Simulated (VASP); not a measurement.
# LiCu2P2 (I4/mmm) in VASP: further runs

LiCu2P2 is run at these levels: r2SCAN; tasks: single point.

Everything below comes from runs of VASP 6.6.1. Logs are shortened: lines on timing, memory, paths and dates and some standing lists are left out, and cuts for length are marked.

## (1) The cell of the first run

The structure is tetragonal, space group I4/mmm (No. 139). Conventional cell: a = 3.777 Å, b = 3.777 Å, c = 9.317 Å, α = 90.00°, β = 90.00°, γ = 90.00°. Li (site symmetry 4/mmm) has 10 P at 2.87 to 3.61 Å and 8 Cu at 3.00 Å and 4 Li at 3.78 Å within 3.8 Å. Within 3.0 Å of Cu (site symmetry -4m2) lie 4 P at 2.28 Å and 4 Cu at 2.67 Å and 4 Li at 3.00 Å. P (site symmetry 4mm) has 1 P at 2.10 Å and 4 Cu at 2.28 Å and 4 Li at 2.87 Å within 2.9 Å.

## (2) Single point, r2SCAN

Input file POSCAR:

```
LiCu2P2
1.0
   -1.8887485500      1.8887485500      4.6585360500
    1.8887485500     -1.8887485500      4.6585360500
    1.8887485500      1.8887485500     -4.6585360500
Li Cu P
1 2 2
Direct
    0.0000000000      0.0000000000      0.0000000000
    0.7500000000      0.2500000000      0.5000000000
    0.2500000000      0.7500000000      0.5000000000
    0.3874709175      0.3874709175      0.0000000000
    0.6125290825      0.6125290825      0.0000000000
```

Input file INCAR.step1:

```
  PREC = Accurate
  ENCUT = 520
  ISMEAR = -1
  SIGMA = 0.1
  LREAL = False
  LASPH = True
  NELM = 80
  NBANDS = 26
  GGA = PE
  ALGO = Normal
  EDIFF = 1E-4
  LWAVE = True
  LCHARG = False
```

Input file INCAR.step2:

```
  PREC = Accurate
  ENCUT = 520
  EDIFF = 1E-6
  ISMEAR = -1
  SIGMA = 0.1
  LREAL = False
  LASPH = True
  NELM = 80
  ALGO = Normal
  ISIF = 2
  LWAVE = False
  LCHARG = False
  METAGGA = R2SCAN
  LMIXTAU = True
  NBANDS = 26
  ISTART = 1
```

Input file KPOINTS:

```
regular mesh
0
Gamma
  11 11 11
```

Potentials or basis: VASP PAW PBE potentials, release 64 (Li_sv, Cu, P).

The run is started by

```sh
$ cat potpaw_PBE.64/Li_sv/POTCAR potpaw_PBE.64/Cu/POTCAR potpaw_PBE.64/P/POTCAR > POTCAR
$ cp INCAR.step1 INCAR
$ mpirun -np 1 vasp_std > vasp.out
$ cp INCAR.step2 INCAR
$ mpirun -np 1 vasp_std > vasp.out
```

OUTCAR:

```text
PREC = Accurate
   ENCUT = 520
   EDIFF = 1E-6
   ISMEAR = -1
   LREAL = False
   LASPH = True
   NELM = 80
   ISIF = 2
   METAGGA = R2SCAN
   ISTART = 1

 ion  position               nearest neighbor table
   1  0.000  0.000  0.000-
   2  0.750  0.250  0.500-   5 2.28   5 2.28   4 2.28   4 2.28   3 2.67   3 2.67   3 2.67   3 2.67

   3  0.250  0.750  0.500-   5 2.28   5 2.28   4 2.28   4 2.28   2 2.67   2 2.67   2 2.67   2 2.67

   4  0.387  0.387  0.000-   5 2.10   3 2.28   2 2.28   3 2.28   2 2.28
   5  0.613  0.613  0.000-   4 2.10   2 2.28   3 2.28   2 2.28   3 2.28

  LATTYP: Found a body centered tetragonal cell.
 ALAT       =     3.7774971000
 C/A-ratio  =     2.4664670424

  Lattice vectors:

 A1 = (  -1.8887485500,   1.8887485500,   4.6585360500)
 A2 = (   1.8887485500,  -1.8887485500,   4.6585360500)
 A3 = (   1.8887485500,   1.8887485500,  -4.6585360500)

Analysis of symmetry for initial positions (statically):
=====================================================================
 Subroutine PRICEL returns:
 Original cell was already a primitive cell.

 Routine SETGRP: Setting up the symmetry group for a
 body centered tetragonal supercell.

 Subroutine GETGRP returns: Found 16 space group operations
 (whereof 16 operations were pure point group operations)
 out of a pool of 16 trial point group operations.

The static configuration has the point symmetry D_4h.

Analysis of symmetry for dynamics (positions and initial velocities):
=====================================================================
 Subroutine PRICEL returns:
 Original cell was already a primitive cell.

 Routine SETGRP: Setting up the symmetry group for a
 body centered tetragonal supercell.

 Subroutine GETGRP returns: Found 16 space group operations
 (whereof 16 operations were pure point group operations)
 out of a pool of 16 trial point group operations.

The dynamic configuration has the point symmetry D_4h.

 Subroutine INISYM returns: Found 16 space group operations
 (whereof 16 operations are pure point group operations),
 and found     1 'primitive' translations

----------------------------------------------------------------------------------------

                                     Primitive cell

  volume of cell :      66.4749

  direct lattice vectors                    reciprocal lattice vectors
    -1.888748550  1.888748550  4.658536050     0.000000000  0.264725551  0.107329855
     1.888748550 -1.888748550  4.658536050     0.264725551  0.000000000  0.107329855
     1.888748550  1.888748550 -4.658536050     0.264725551  0.264725551  0.000000000

  length of vectors
     5.369981406  5.369981406  5.369981406     0.285655938  0.285655938  0.374378464

  position of ions in fractional coordinates (direct lattice)
     0.000000000  0.000000000  0.000000000
     0.750000000  0.250000000  0.500000000
     0.250000000  0.750000000  0.500000000
     0.387470918  0.387470918  0.000000000
     0.612529083  0.612529083  0.000000000

  ion indices of the primitive-cell ions
   primitive index   ion index
                 1           1
                 2           2
                 3           3
                 4           4
                 5           5

----------------------------------------------------------------------------------------

 KPOINTS: regular mesh

Automatic generation of k-mesh.
 Grid dimensions read from file:
 generate k-points for:   11   11   11

 Generating k-lattice:

  Cartesian coordinates                     Fractional coordinates (reciprocal lattice)
     0.000000000  0.024065959  0.009757260     0.090909091  0.000000000 -0.000000000
     0.024065959  0.000000000  0.009757260     0.000000000  0.090909091 -0.000000000
     0.024065959  0.024065959  0.000000000     0.000000000  0.000000000  0.090909091

  Length of vectors
     0.025968722  0.025968722  0.034034406

  Shift w.r.t. Gamma in fractional coordinates (k-lattice)
     0.000000000  0.000000000  0.000000000

 Subroutine IBZKPT returns following result:
 ===========================================

 Found    126 irreducible k-points:

 Following reciprocal coordinates:
            Coordinates               Weight
  0.000000  0.000000  0.000000      1.000000
  0.090909 -0.000000  0.000000      8.000000
  0.181818 -0.000000  0.000000      8.000000
  0.272727  0.000000  0.000000      8.000000
  0.363636 -0.000000  0.000000      8.000000
  0.454545 -0.000000  0.000000      8.000000
[... 16 lines left out ...]
 -0.272727  0.181818  0.000000     16.000000
 -0.181818  0.181818  0.000000      4.000000
 [... further k-points ...]
   k-points           NKPTS =    126   k-points in BZ     NKDIM =    126   number of bands    NBANDS=     26
   number of dos      NEDOS =    301   number of ions     NIONS =      5
   total plane-waves  NPLWV =  64000
   dimension x,y,z NGX =    40 NGY =   40 NGZ =   40
   dimension x,y,z NGXF=    80 NGYF=   80 NGZF=   80
   ions per type =               1   2   2
   NGX,Y,Z   is equivalent  to a cutoff of  12.38, 12.38, 12.38 a.u.
   NGXF,Y,Z  is equivalent  to a cutoff of  24.77, 24.77, 24.77 a.u.
 SYSTEM =  unknown system
   PREC   = accura    normal or accurate (medium, high low for compatibility)
   ISTART =      1    job   : 0-new  1-cont  2-samecut
   ICHARG =      0    charge: 1-file 2-atom 10-const
   ISPIN  =      1    spin polarized calculation?
   LNONCOLLINEAR =      F non collinear calculations
   LSORBIT =      F    spin-orbit coupling
   LASPH  =      T    aspherical Exc in radial PAW
   ENCUT  =  520.0 eV  38.22 Ry    6.18 a.u.   9.98  9.98  9.98*2*pi/ulx,y,z
   NELM   =     80;   NELMIN=  2; NELMDL=  0     # of ELM steps
   EDIFF  = 0.1E-05   stopping-criterion for ELM
   LREAL  =      F    real-space projection
   EDIFFG = 0.1E-04   stopping-criterion for IOM
   NSW    =      0    number of steps for IOM
   IBRION =     -1    ionic relax: 0-MD 1-quasi-New 2-CG
   NFREE  =      0    steps in history (QN), initial steepest desc. (CG)
   ISIF   =      2    stress and relaxation
   ISYM   =      2    0-nonsym 1-usesym 2-fastsym
   POTIM  = 0.5000    time-step for ionic-motion
   TEBEG  =    0.0;   TEEND  =   0.0 temperature during run
   PSTRESS=    0.0 pullay stress
   NELECT =      35.0000    total number of electrons
   NUPDOWN=      -1.0000    fix difference up-down
   EMIN   =  10.00;   EMAX   =-10.00  energy-range for DOS
   EFERMI =   0.00;   METHOD = LEGACY
   ISMEAR =    -1;   SIGMA  =   0.10  broadening in eV -4-tet -1-fermi 0-gaus
   EFERMI_NEDOS =   21; number of points for ismear=-14 and -15
   IALGO  =     38    algorithm
   IMIX   =      4    mixing-type and parameters
     AMIX     =   0.40;   BMIX     =  1.00
     AMIX_MAG =   1.60;   BMIX_MAG =  1.00
  volume/ion in A,a.u.               =      13.29        89.72
  Fermi-wavevector in a.u.,A,eV,Ry     =   1.321940  2.498104 23.776510  1.747524
  Thomas-Fermi vector in A             =   2.451657
   LORBIT       =      0    0 simple, 1 ext, 2 COOP (PROOUT), +10 PAW based schemes
   METAGGA = R2SCAN    functional components
   LHFCALC =     F    Hartree Fock is set to
   AEXX    =    0.0000 exact exchange contribution
   IVDW    =     0    specifies the selected vdW correction
   LEPSILON=     F    determine dielectric tensor
   LRPA    =     F    only Hartree local field effects (RPA)
 non-spin polarized calculation
  energy-cutoff  :      520.00
  volume of cell :       66.47
 maximum number of plane-waves:      1804
   NGX = 19   NGY = 19   NGZ = 19

 number of electron      35.0000015 magnetization

 Free energy of the ion-electron system (eV)
  ---------------------------------------------------
  ext. energy  EPLUGINS =         0.00000000
  ---------------------------------------------------
  free energy    TOTEN  =       -43.88998780 eV

  energy without entropy =      -43.86423050  energy(sigma->0) =      -43.87710915

 E-fermi :   7.5842     XC(G=0): -11.6786

 val. band max:        7.5237099424   @ k =   0.2727   0.0909   0.0000
 cond. band min:       7.5897329228   @ k =   0.2727   0.0000   0.0000
 fundamental gap:      0.0660229804
 Fermi energy:         7.5841701703

 k-point     1 :       0.0000    0.0000    0.0000
  band No.  band energies     occupation
      1     -41.1306      2.00000
      2      -7.4366      2.00000
      3      -2.7937      2.00000
      4      -0.6789      2.00000
      5       1.8300      2.00000
      6       1.8301      2.00000
[... 18 lines left out ...]
     25      16.0060      0.00000
     26      16.2018      0.00000

 k-point     2 :       0.0909   -0.0000    0.0000
  band No.  band energies     occupation
      1     -41.1306      2.00000
      2      -7.3766      2.00000
      3      -2.8607      2.00000
      4      -0.5772      2.00000
      5       1.7674      2.00000
      6       1.8523      2.00000
[... 18 lines left out ...]
     25      15.5109      0.00000
     26      16.6425      0.00000

 k-point     3 :       0.1818   -0.0000    0.0000
  band No.  band energies     occupation
      1     -41.1305      2.00000
      2      -7.2061      2.00000
      3      -3.0241      2.00000
      4      -0.3322      2.00000
      5       1.5887      2.00000
      6       1.9151      2.00000
[... 18 lines left out ...]
     25      15.2370      0.00000
     26      16.4095      0.00000

 k-point     4 :       0.2727    0.0000    0.0000
  band No.  band energies     occupation
      1     -41.1304      2.00000
      2      -6.9564      2.00000
      3      -3.2238      2.00000
      4      -0.0617      2.00000
      5       1.3127      2.00000
      6       2.0091      2.00000
[... 18 lines left out ...]
     25      15.2617      0.00000
     26      15.3501      0.00000

 k-point     5 :       0.3636   -0.0000    0.0000
  band No.  band energies     occupation
      1     -41.1303      2.00000
      2      -6.6903      2.00000
      3      -3.4154      2.00000
      4       0.1454      2.00000
      5       0.9659      2.00000
      6       2.1208      2.00000
[... 18 lines left out ...]
     25      15.6692      0.00000
     26      15.8987      0.00000

 k-point     6 :       0.4545   -0.0000    0.0000
  band No.  band energies     occupation
      1     -41.1302      2.00000
      2      -6.5083      2.00000
      3      -3.5437      2.00000
      4       0.2823      2.00000
      5       0.6658      2.00000
      6       2.2190      2.00000
[... 427 lines left out ...]
 k-point    21 :      -0.4545    0.1818    0.0000
  band No.  band energies     occupation
      1     -41.1301      2.00000
      2      -6.3968      2.00000
      3      -3.2506      2.00000
      4       0.1135      2.00000
      5       0.9903      2.00000
      6       1.6485      2.00000
[... 18 lines left out ...]
     25      16.0007      0.00000
     26      16.7872      0.00000

 k-point    22 :      -0.3636    0.1818   -0.0000
  band No.  band energies     occupation
      1     -41.1301      2.00000
      2      -6.6034      2.00000
      3      -3.0137      2.00000
      4      -0.0285      2.00000
      5       1.1758      2.00000
      6       1.7610      2.00000
[... 18 lines left out ...]
     25      15.5979      0.00000
     26      16.1125      0.00000

 k-point    23 :      -0.2727    0.1818    0.0000
  band No.  band energies     occupation
      1     -41.1303      2.00000
      2      -6.8518      2.00000
      3      -2.8362      2.00000
      4      -0.1987      2.00000
      5       1.3194      2.00000
      6       1.8789      2.00000
[... 18 lines left out ...]
     25      15.6433      0.00000
     26      15.8665      0.00000

 k-point    24 :      -0.1818    0.1818    0.0000
  band No.  band energies     occupation
      1     -41.1304      2.00000
      2      -7.0636      2.00000
      3      -2.7739      2.00000
      4      -0.3731      2.00000
      5       1.4679      2.00000
      6       1.8683      2.00000
[... 18 lines left out ...]
     25      15.1074      0.00000
     26      16.1055      0.00000

 [... further k-points ...]

------------------------ aborting loop because EDIFF is reached ----------------------------------------

  FORCE on cell =-STRESS in cart. coord.  units (eV):
  Direction    XX          YY          ZZ          XY          YZ          ZX
  --------------------------------------------------------------------------------------
  -------------------------------------------------------------------------------------
  Total        2.6205687      2.6205687      3.0942893      0.0000000      0.0000000      0.0000000
  in kB       63.1609121     63.1609121     74.5785190      0.0000000      0.0000000      0.0000000
  external PRESSURE =      66.9667811 kB  Pullay stress =       0.0000000 kB

 VOLUME and BASIS-vectors are now :
 -----------------------------------------------------------------------------
  energy-cutoff  :      520.00
  volume of cell :       66.47
      direct lattice vectors                 reciprocal lattice vectors
    -1.888748550  1.888748550  4.658536050     0.000000000  0.264725551  0.107329855
     1.888748550 -1.888748550  4.658536050     0.264725551  0.000000000  0.107329855
     1.888748550  1.888748550 -4.658536050     0.264725551  0.264725551  0.000000000

 POSITION                                       TOTAL-FORCE (eV/Angst)
 -----------------------------------------------------------------------------------
      0.00000      0.00000      0.00000         0.000000      0.000000      0.000000
     -0.00000      1.88875      2.32927         0.000000      0.000000      0.000000
      1.88875     -0.00000      2.32927         0.000000      0.000000     -0.000000
      0.00000      0.00000      3.61009         0.000000      0.000000      0.119807
      0.00000      0.00000      5.70698        -0.000000     -0.000000     -0.119807
 -----------------------------------------------------------------------------------
    total drift:                                0.000000     -0.000000     -0.000000

  FREE ENERGIE OF THE ION-ELECTRON SYSTEM (eV)
  ---------------------------------------------------
  free  energy   TOTEN  =       -43.8899877998 eV

  energy  without entropy=      -43.8642305044  energy(sigma->0) =      -43.87710915
```

Run time: 29 min. Hardware: 1 thread of Intel Xeon 8259CL, shared host; peak memory 0.39 GiB.

Results:

```
Free energy            : -43.8900 eV
Largest force          : 0.120 eV/Å
Band gap on the k mesh : zero (an odd number of electrons rules out a gap without spin polarisation)
```

Forces on the atoms (eV/Å):
```
Li   0.000  0.000  0.000
Cu   0.000  0.000  0.000
Cu   0.000  0.000  0.000
P    0.000  0.000  0.120
P    0.000  0.000 -0.120
```

Caveat: the cutoff is under 1.25 times the usual one of these potentials, so pressure, stress and relaxed cells hold a basis-set (Pulay) error; the PAW data sets were made with another functional, which shifts forces and pressure a little.

## (3) Single point, r2SCAN

This run uses another cell than the first one, of 13.58 Å³/atom.

Input file POSCAR:

```
LiCu2P2
1.0
   -1.9020500400      1.9020500400      4.6913437300
    1.9020500400     -1.9020500400      4.6913437300
    1.9020500400      1.9020500400     -4.6913437300
Li Cu P
1 2 2
Direct
    0.0000000000      0.0000000000      0.0000000000
    0.7500000000      0.2500000000      0.5000000000
    0.2500000000      0.7500000000      0.5000000000
    0.3874011163      0.3874011163      0.0000000000
    0.6125988837      0.6125988837      0.0000000000
```

Input file INCAR.step1:

```
PREC     = Accurate       # precision mode
ENCUT    = 520            # plane-wave cutoff, eV
ISMEAR   = -1             # smearing method
SIGMA    = 0.1            # smearing width, eV
LREAL    = F              # projectors in reciprocal space
LASPH    = T              # aspherical terms in the spheres
NELM     = 100            # most SCF steps
NBANDS   = 26             # bands
GGA      = PE             # functional
ALGO     = Normal         # electronic algorithm
EDIFF    = 1E-4           # SCF threshold, eV
LWAVE    = T              # write WAVECAR
LCHARG   = F              # write CHGCAR
```

Input file INCAR.step2:

```
PREC     = Accurate       # precision mode
ENCUT    = 520            # plane-wave cutoff, eV
EDIFF    = 1E-6           # SCF threshold, eV
ISMEAR   = -1             # smearing method
SIGMA    = 0.1            # smearing width, eV
LREAL    = F              # projectors in reciprocal space
LASPH    = T              # aspherical terms in the spheres
NELM     = 100            # most SCF steps
ALGO     = Normal         # electronic algorithm
ISIF     = 2              # what is computed and relaxed
LWAVE    = F              # write WAVECAR
LCHARG   = F              # write CHGCAR
METAGGA  = R2SCAN         # meta-GGA
LMIXTAU  = T            
NBANDS   = 26             # bands
ISTART   = 1
```

KPOINTS is that of step 2.

Potentials or basis: VASP PAW PBE potentials, release 64 (Li_sv, Cu, P).

The run is started by

```sh
$ cat potpaw_PBE.64/Li_sv/POTCAR potpaw_PBE.64/Cu/POTCAR potpaw_PBE.64/P/POTCAR > POTCAR
$ cp INCAR.step1 INCAR
$ mpirun -np 1 vasp_std > vasp.out
$ cp INCAR.step2 INCAR
$ mpirun -np 1 vasp_std > vasp.out
```

Run time: 29 min. Hardware: 1 thread of Intel Xeon 8259CL, shared host; peak memory 0.39 GiB.

The run converged. Its results:

```yaml
Free_energy: -43.9379 eV
Largest_force: 0.115 eV/Å
Band_gap_on_the_k_mesh: zero (an odd number of electrons rules out a gap without spin polarisation)
```

Forces in eV/Å, atoms in the order of the input:
```
Li   0.000  0.000  0.000
Cu   0.000  0.000  0.000
Cu   0.000  0.000  0.000
P    0.000  0.000  0.115
P    0.000  0.000 -0.115
```

Levels at points of the mesh, in eV from the Fermi level:
```
           k point  band 16  band 17  band 18  band 19  band 20  band 21
(0.00, 0.00, 0.00)    -1.84    -0.90    -0.90     2.78     3.11     3.21
```

Caveat: the cutoff is under 1.25 times the usual one of these potentials, so pressure, stress and relaxed cells hold a basis-set (Pulay) error; the PAW data sets were made with another functional, which shifts forces and pressure a little.

The gap in the log of VASP goes by the Fermi energy; the results here count the filled bands.